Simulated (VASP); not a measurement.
# A VASP study of BN (LDA): structure first, properties next

What structure and properties does LDA give BN, and how near are they to the measured ones? The steps: relaxing cell and atoms (LDA), second relaxation, density, ELF and potential (LDA), bands along the symmetry lines (LDA), total and projected DOS (LDA), zone-centre phonons (LDA), dielectric tensor and Born charges (LDA) and independent-particle dielectric function (LDA). The start is a cell from a database of measured crystal structures.

Calculated with VASP 6.6.1; LDA; plane waves and PAW (B, N).

**What experiment says.**

For BN, hexagonal layered, AA' stacking (commercial high-purity powder, 300 K), “Anisotropic thermo-mechanical response of layered hexagonal boron nitride and black phosphorus: application as a simultaneous pressure and temperature sensor” (2023, arxiv:2307.07533) gives, by synchrotron powder XRD, Le Bail: lattice constant a (a at 300 K) 2.5069 ± 0.0002 Å [300 K value from polynomial fit to temperature-dependent data]; lattice constant c (c at 300 K) 6.6706 ± 0.0007 Å [300 K value from linear fit to temperature-dependent data].

For BN, hexagonal (hBN) (HPHT-grown single crystal, 300 K), “Low frequency Raman spectroscopy of few-atomic-layer thick hBN crystals” (2017, arxiv:1705.01298) gives, by micro-Raman, 514.5 nm: Raman mode (E2g low-frequency interlayer shear mode) 52.5 cm⁻¹; Raman mode (E2g high-frequency in-plane mode) 1366 cm⁻¹.

The database entry behind the starting cell differs from later determinations by our own check (about 0.3 % short, minor phase), so it need not match the best structure at ambient conditions.

### 1. The structure

Before any relaxation, the start is as follows. Symmetry: P6_3/mmc, No. 194, hexagonal system. The conventional cell has a = 2.498 Å, b = 2.498 Å, c = 6.636 Å, α = 90.00°, β = 90.00°, γ = 120.00°. Nearest to B lie 3 N at 1.44 Å. N has 3 B at 1.44 Å nearest. Farther neighbours and most contacts between anions are not listed.

Coordinates:

```xyz
4
Lattice="2.4982 0.0000 0.0000 -1.2491 2.1635 0.0000 0.0000 0.0000 6.6357" Properties=species:S:1:pos:R:3 pbc="T T T"
B     0.0000    1.4424    1.6589
B     1.2491    0.7212    4.9768
N     0.0000    1.4424    4.9768
N     1.2491    0.7212    1.6589
```

### 2. Relaxing cell and atoms (LDA)

The start need not lie at this functional's minimum. ISIF = 3 frees volume, shape and positions, and EDIFFG sets the threshold on forces and stress at which the search stops. LDA, the lowest rung, knows the local density alone.

The input, INCAR:

```
SYSTEM = BN
PREC = Accurate
ENCUT = 520
EDIFF = 1E-06
NELM = 100
ISMEAR = 0
SIGMA = 0.05
LREAL = .FALSE.
ALGO = Normal
GGA = CA
NBANDS = 14
LORBIT = 11
LWAVE = .FALSE.
LCHARG = .FALSE.
KPAR = 4
IBRION = 2
NSW = 60
ISIF = 3
EDIFFG = -0.01
```

The input, POSCAR:

```
BN
1.0
    2.4982400000      0.0000000000      0.0000000000
   -1.2491200000      2.1635393048      0.0000000000
    0.0000000000      0.0000000000      6.6357000000
B N
2 2
Direct
    0.3333333333      0.6666666667      0.2500000000
    0.6666666667      0.3333333333      0.7500000000
    0.3333333333      0.6666666667      0.7500000000
    0.6666666667      0.3333333333      0.2500000000
```

The input, KPOINTS:

```
Automatic mesh
0
Gamma
9 9 3
0 0 0
```

The projector-augmented-wave data sets are B and N (LDA family, release 64).

Launch:

```sh
$ mpirun -np 4 vasp_std
```

Output:

```text
[banner, memory and clock lines left out]
running    4 mpi-ranks, on    1 nodes
 distrk:  each k-point on    1 cores,    4 groups
 distr:  one band on    1 cores,    1 groups

 POSCAR found type information on POSCAR B N
 POSCAR found :  2 types and       4 ions
 LDA part: xc-table for (Slater(with rela. corr.)+CA(PZ))
 , standard interpolation
 POSCAR, INCAR and KPOINTS ok, starting setup
 FFT: planning ... GRIDC
 FFT: planning ... GRID_SOFT
 FFT: planning ... GRID
 WAVECAR not read
 entering main loop
       N       E                     dE             d eps       ncg     rms          rms(c)
DAV:   1     0.491245327740E+02    0.49125E+02   -0.82229E+03   680   0.106E+03
DAV:   2    -0.390171420807E+02   -0.88142E+02   -0.78288E+02   978   0.230E+02
DAV:   3    -0.425619992304E+02   -0.35449E+01   -0.35136E+01   888   0.450E+01
DAV:   4    -0.425875252761E+02   -0.25526E-01   -0.25523E-01   786   0.441E+00
DAV:   5    -0.425878056584E+02   -0.28038E-03   -0.27998E-03   906   0.440E-01    0.111E+01
DAV:   6    -0.390594638210E+02    0.35283E+01   -0.70623E+00   756   0.206E+01    0.484E+00
DAV:   7    -0.386995290387E+02    0.35993E+00   -0.47118E-01   840   0.520E+00    0.296E+00
DAV:   8    -0.385818469001E+02    0.11768E+00   -0.31682E-01   804   0.394E+00    0.439E-01
DAV:   9    -0.385772036008E+02    0.46433E-02   -0.16051E-02   786   0.100E+00    0.181E-01
DAV:  10    -0.385771811905E+02    0.22410E-04   -0.62188E-04   834   0.214E-01    0.251E-02
DAV:  11    -0.385771971739E+02   -0.15983E-04   -0.24130E-05   798   0.436E-02    0.176E-02
DAV:  12    -0.385771967741E+02    0.39978E-06   -0.63642E-06   810   0.192E-02
   1 F= -.38577197E+02 E0= -.38577197E+02  d E =-.385772E+02
 curvature:   0.00 expect dE= 0.000E+00 dE for cont linesearch  0.000E+00
 trial: gam= 0.00000 g(F)=  0.435E-48 g(S)=  0.142E-01 ort = 0.000E+00 (trialstep = 0.100E+01)
 search vector abs. value=  0.142E-01
 bond charge predicted
       N       E                     dE             d eps       ncg     rms          rms(c)
DAV:   1    -0.385837166250E+02   -0.65195E-02   -0.46051E-01   762   0.673E+00    0.816E-01
DAV:   2    -0.385718718151E+02    0.11845E-01   -0.24343E-02   786   0.138E+00    0.282E-01
DAV:   3    -0.385708885171E+02    0.98330E-03   -0.26989E-03   834   0.389E-01    0.100E-01
DAV:   4    -0.385706258913E+02    0.26263E-03   -0.21427E-04   834   0.121E-01    0.468E-02
DAV:   5    -0.385705811340E+02    0.44757E-04   -0.59686E-05   828   0.595E-02    0.198E-02
DAV:   6    -0.385705803088E+02    0.82519E-06   -0.38038E-06   738   0.167E-02
   2 F= -.38570580E+02 E0= -.38570580E+02  d E =0.661647E-02
[...]
3 F= -.38579648E+02 E0= -.38579648E+02  d E =-.245124E-02
[...]
4 F= -.38579648E+02 E0= -.38579648E+02  d E =-.245083E-02
[...]
5 F= -.38579890E+02 E0= -.38579890E+02  d E =-.241934E-03
[...]
6 F= -.38580529E+02 E0= -.38580529E+02  d E =-.881403E-03
[...]
7 F= -.38581396E+02 E0= -.38581396E+02  d E =-.174814E-02
[...]
8 F= -.38581248E+02 E0= -.38581248E+02  d E =-.160052E-02
 curvature:  -0.92 expect dE=-0.651E-04 dE for cont linesearch -0.651E-04
 ZBRENT: bracketing found
 ZBRENT: interpolating
 opt :  13.1679  next Energy=   -38.581637 (dE=-0.199E-02)
 bond charge predicted
       N       E                     dE             d eps       ncg     rms          rms(c)
DAV:   1    -0.386059214791E+02   -0.24673E-01   -0.70362E-01   678   0.676E+00    0.735E-01
DAV:   2    -0.385865252152E+02    0.19396E-01   -0.25660E-02   756   0.129E+00    0.306E-01
DAV:   3    -0.385822355852E+02    0.42896E-02   -0.68870E-03   822   0.611E-01    0.109E-01
DAV:   4    -0.385816928249E+02    0.54276E-03   -0.91103E-04   828   0.232E-01    0.342E-02
DAV:   5    -0.385816651402E+02    0.27685E-04   -0.10391E-04   822   0.802E-02    0.195E-02
DAV:   6    -0.385816613475E+02    0.37927E-05   -0.98418E-06   816   0.261E-02    0.224E-03
DAV:   7    -0.385816613620E+02   -0.14543E-07   -0.41845E-07   372   0.513E-03
   9 F= -.38581661E+02 E0= -.38581661E+02  d E =-.201376E-02
 curvature:  -3.42 expect dE=-0.527E-05 dE for cont linesearch -0.694E-06
 trial: gam=-0.03511 g(F)=  0.343E-46 g(S)=  0.154E-05 ort = 0.775E-05 (trialstep = 0.333E+01)
 search vector abs. value=  0.136E-05
 reached required accuracy - stopping structural energy minimisation
```

Run time: 7.2 s. Hardware: 4 MPI ranks of Intel Xeon 6975P-C (Granite Rapids), shared host; peak memory 0.52 GiB; 26 s of CPU time.

The logs omit lines about the potential files and the build; timing stands in the text.

OUTCAR, selected parts (step 2):

```text
ion  position               nearest neighbor table
   1  0.333  0.667  0.250-   4 1.44   4 1.44   4 1.44
   2  0.667  0.333  0.750-   3 1.44   3 1.44   3 1.44
   3  0.333  0.667  0.750-   2 1.44   2 1.44   2 1.44
   4  0.667  0.333  0.250-   1 1.44   1 1.44   1 1.44

  LATTYP: Found a hexagonal cell.
 ALAT       =     2.4982400000
 C/A-ratio  =     2.6561499296

 Subroutine GETGRP returns: Found 24 space group operations
 (whereof 12 operations were pure point group operations)

The static configuration has the point symmetry D_3d.
 The point group associated with its full space group is D_6h.

 Found     24 irreducible k-points:

   k-points           NKPTS =     24   k-points in BZ     NKDIM =     24   number of bands    NBANDS=     14

   dimension x,y,z NGX =    20 NGY =   20 NGZ =   50
   dimension x,y,z NGXF=    40 NGYF=   40 NGZF=  100

   ENCUT  =  520.0 eV  38.22 Ry    6.18 a.u.   4.65  4.65 12.34*2*pi/ulx,y,z

   NELECT =      16.0000    total number of electrons

 k-points in reciprocal lattice and weights: Automatic mesh
   0.00000000  0.00000000  0.00000000       0.004
   0.11111111  0.00000000  0.00000000       0.025
   0.22222222  0.00000000  0.00000000       0.025
   0.33333333  0.00000000  0.00000000       0.025
   0.44444444  0.00000000  0.00000000       0.025
   0.11111111  0.11111111  0.00000000       0.025
   0.22222222  0.11111111  0.00000000       0.049
   0.33333333  0.11111111  0.00000000       0.049
   0.44444444  0.11111111  0.00000000       0.025
[...]
0.33333333  0.22222222  0.33333333       0.099
   0.33333333  0.33333333  0.33333333       0.016

 average (electrostatic) potential at core
       1 -33.8536       2 -33.8536       3 -64.4396       4 -64.4396

 E-fermi :   2.6637

 k-point     1 :       0.0000    0.0000    0.0000
  band No.  band energies     occupation
    ...
      4      -1.5990      2.00000
      5       1.1161      2.00000
      6       1.1161      2.00000
      7       1.1638      2.00000
      8       1.1638      2.00000
      9       7.5664      0.00000
     10      12.8618      0.00000
     11      13.9905      0.00000
     12      13.9905      0.00000
     13      14.1453      0.00000
    ...

 k-point     2 :       0.1111    0.0000    0.0000
  band No.  band energies     occupation
    ...
      4      -1.2990      2.00000
      5       0.1665      2.00000
      6       0.2121      2.00000
      7       0.6617      2.00000
      8       0.7182      2.00000
      9       7.9879      0.00000
     10      12.6631      0.00000
     11      13.7488      0.00000
     12      14.0535      0.00000
     13      14.5962      0.00000
    ...

 k-point     3 :       0.2222    0.0000    0.0000
  band No.  band energies     occupation
    ...
      4      -2.0288      2.00000
      5      -1.9560      2.00000
      6      -0.4349      2.00000
      7      -0.2996      2.00000
      8      -0.2299      2.00000
      9       9.0534      0.00000
     10      11.7094      0.00000
     11      12.3458      0.00000
     12      13.2312      0.00000
     13      13.9766      0.00000
    ...

  Total        0.0074787      0.0074787     -0.0040243      0.0000000      0.0000000      0.0000000
  in kB        0.3449395      0.3449395     -0.1856104      0.0000000      0.0000000      0.0000000
  external PRESSURE =       0.1680895 kB  Pullay stress =       0.0000000 kB

  energy-cutoff  :      520.00
  volume of cell :       34.74
      direct lattice vectors                 reciprocal lattice vectors
     2.490585208  0.000000000  0.000000000     0.401512061  0.231813096 -0.000000000
    -1.245292604  2.156910061  0.000000000     0.000000000  0.463626193 -0.000000000
     0.000000000  0.000000000  6.466367114     0.000000000  0.000000000  0.154646339

 POSITION                                       TOTAL-FORCE (eV/Angst)
 -----------------------------------------------------------------------------------
     -0.00000      1.43794      1.61659         0.000000      0.000000      0.000000
      1.24529      0.71897      4.84978         0.000000     -0.000000      0.000000
     -0.00000      1.43794      4.84978         0.000000     -0.000000      0.000000
      1.24529      0.71897      1.61659        -0.000000      0.000000      0.000000
 -----------------------------------------------------------------------------------
    total drift:                                0.000000     -0.000000      0.000000

  FREE ENERGIE OF THE ION-ELECTRON SYSTEM (eV)
  ---------------------------------------------------
  free  energy   TOTEN  =       -38.5816613620 eV

  energy  without entropy=      -38.5816613620  energy(sigma->0) =      -38.58166136

 reached required accuracy - stopping structural energy minimisation

 total charge
# of ion       s       p       d       tot
------------------------------------------
    1        0.747   1.459   0.000   2.206
    2        0.747   1.459   0.000   2.206
    3        1.216   2.781   0.000   3.997
    4        1.216   2.781   0.000   3.997
--------------------------------------------------
tot          3.926   8.480   0.000  12.406

[... 3 further parts left out ...]
```

CONTCAR:

```
BN
   1.00000000000000
     2.4905852082968152    0.0000000000000000    0.0000000000000000
    -1.2452926041484076    2.1569100607239053    0.0000000000000000
     0.0000000000000000    0.0000000000000000    6.4663671137626766
  B               N
     2     2
Direct
     0.3333333332999970    0.6666666667000030    0.2500000000000000
     0.6666666667000030    0.3333333332999970    0.7500000000000000
     0.3333333332999970    0.6666666667000030    0.7500000000000000
     0.6666666667000030    0.3333333332999970    0.2500000000000000
```

The gap is read on the k-mesh alone, so it is an upper bound where the band edges lie off the mesh. The bonds form layers, held to each other by dispersion, which LDA lacks; its overbinding stands in for it by accident. The run keeps the 24 symmetry operations of its start, so it cannot find a distortion of lower symmetry.

Step by step:

```
step  energy less that of the first step (eV)  largest force (eV/Å)  pressure (GPa)  volume (Å³)
   1                                   0.0000                0.0000           -2.50        35.87
   2                                   0.0066                0.0000            4.43        35.14
   3                                  -0.0025                0.0000           -0.19        35.62
   4                                  -0.0025                0.0000           -0.15        35.61
   5                                  -0.0027                0.0000           -0.12        35.56
   6                                  -0.0033                0.0000           -0.10        35.38
   7                                  -0.0042                0.0000           -0.04        35.03
   8                                  -0.0041                0.0000            0.12        34.34
   9                                  -0.0045                0.0000            0.02        34.74
```

```
conventional cell, symmetrised  before  after  change
                         a (Å)   2.498  2.491  -0.3 %
                         b (Å)   2.498  2.491  -0.3 %
                         c (Å)   6.636  6.466  -2.6 %
              volume (Å³/atom)    8.97   8.68  -3.1 %
```

The relaxed structure:

```xyz
4
Lattice="2.4906 0.0000 0.0000 -1.2453 2.1569 0.0000 0.0000 0.0000 6.4664" Properties=species:S:1:pos:R:3 pbc="T T T"
B     0.0000    1.4379    1.6166
B     1.2453    0.7190    4.8498
N     0.0000    1.4379    4.8498
N     1.2453    0.7190    1.6166
```

A gap read on the k-mesh alone can miss the band edges.

This step gave:

```
electrons                       : 16
bands                           : 14
irreducible k-points            : 24
symmetry operations             : 24
free energy (TOTEN)             : -38.58 eV
Fermi energy                    : 2.664 eV
pressure                        : 0.01681 GPa
metallic                        : no
valence top at k                : 0.3333, 0.3333, 0.3333
conduction bottom at k          : 0.4444, 0.1111, 0
least direct gap at k           : 0.4444, 0.1111, 0
SCF cycles over all ionic steps : 58
gap on the k-mesh               : 4.234 eV
least direct gap on the k-mesh  : 4.461 eV
```

It ends with forces that vanish by symmetry and a pressure of 0.02 GPa. The volume lies -3.1 % from that of the database's start, which holds the thermal and zero-point expansion of its experiment. LDA is known to overbind.

[end of part 1 of 7]

[Lines on the potential files, build, host, timing and source positions are cut from VASP's logs without a mark.]

[Logs are printed without paths, hosts, clocks, repeated set-up lines and the standing remarks that a program may print on its own settings, such as how far it seeks lower states.]

[Hosts, paths, dates, database ids (printed as entryN), source tags and the programs' standing remarks are cut or masked in the printed files.]

[A measured line is paired with the nearest computed mode of its activity, which favours agreement.]

[In band tables of VASP the shares of atoms and orbitals are scaled to a sum of 1 inside the atoms' spheres.]
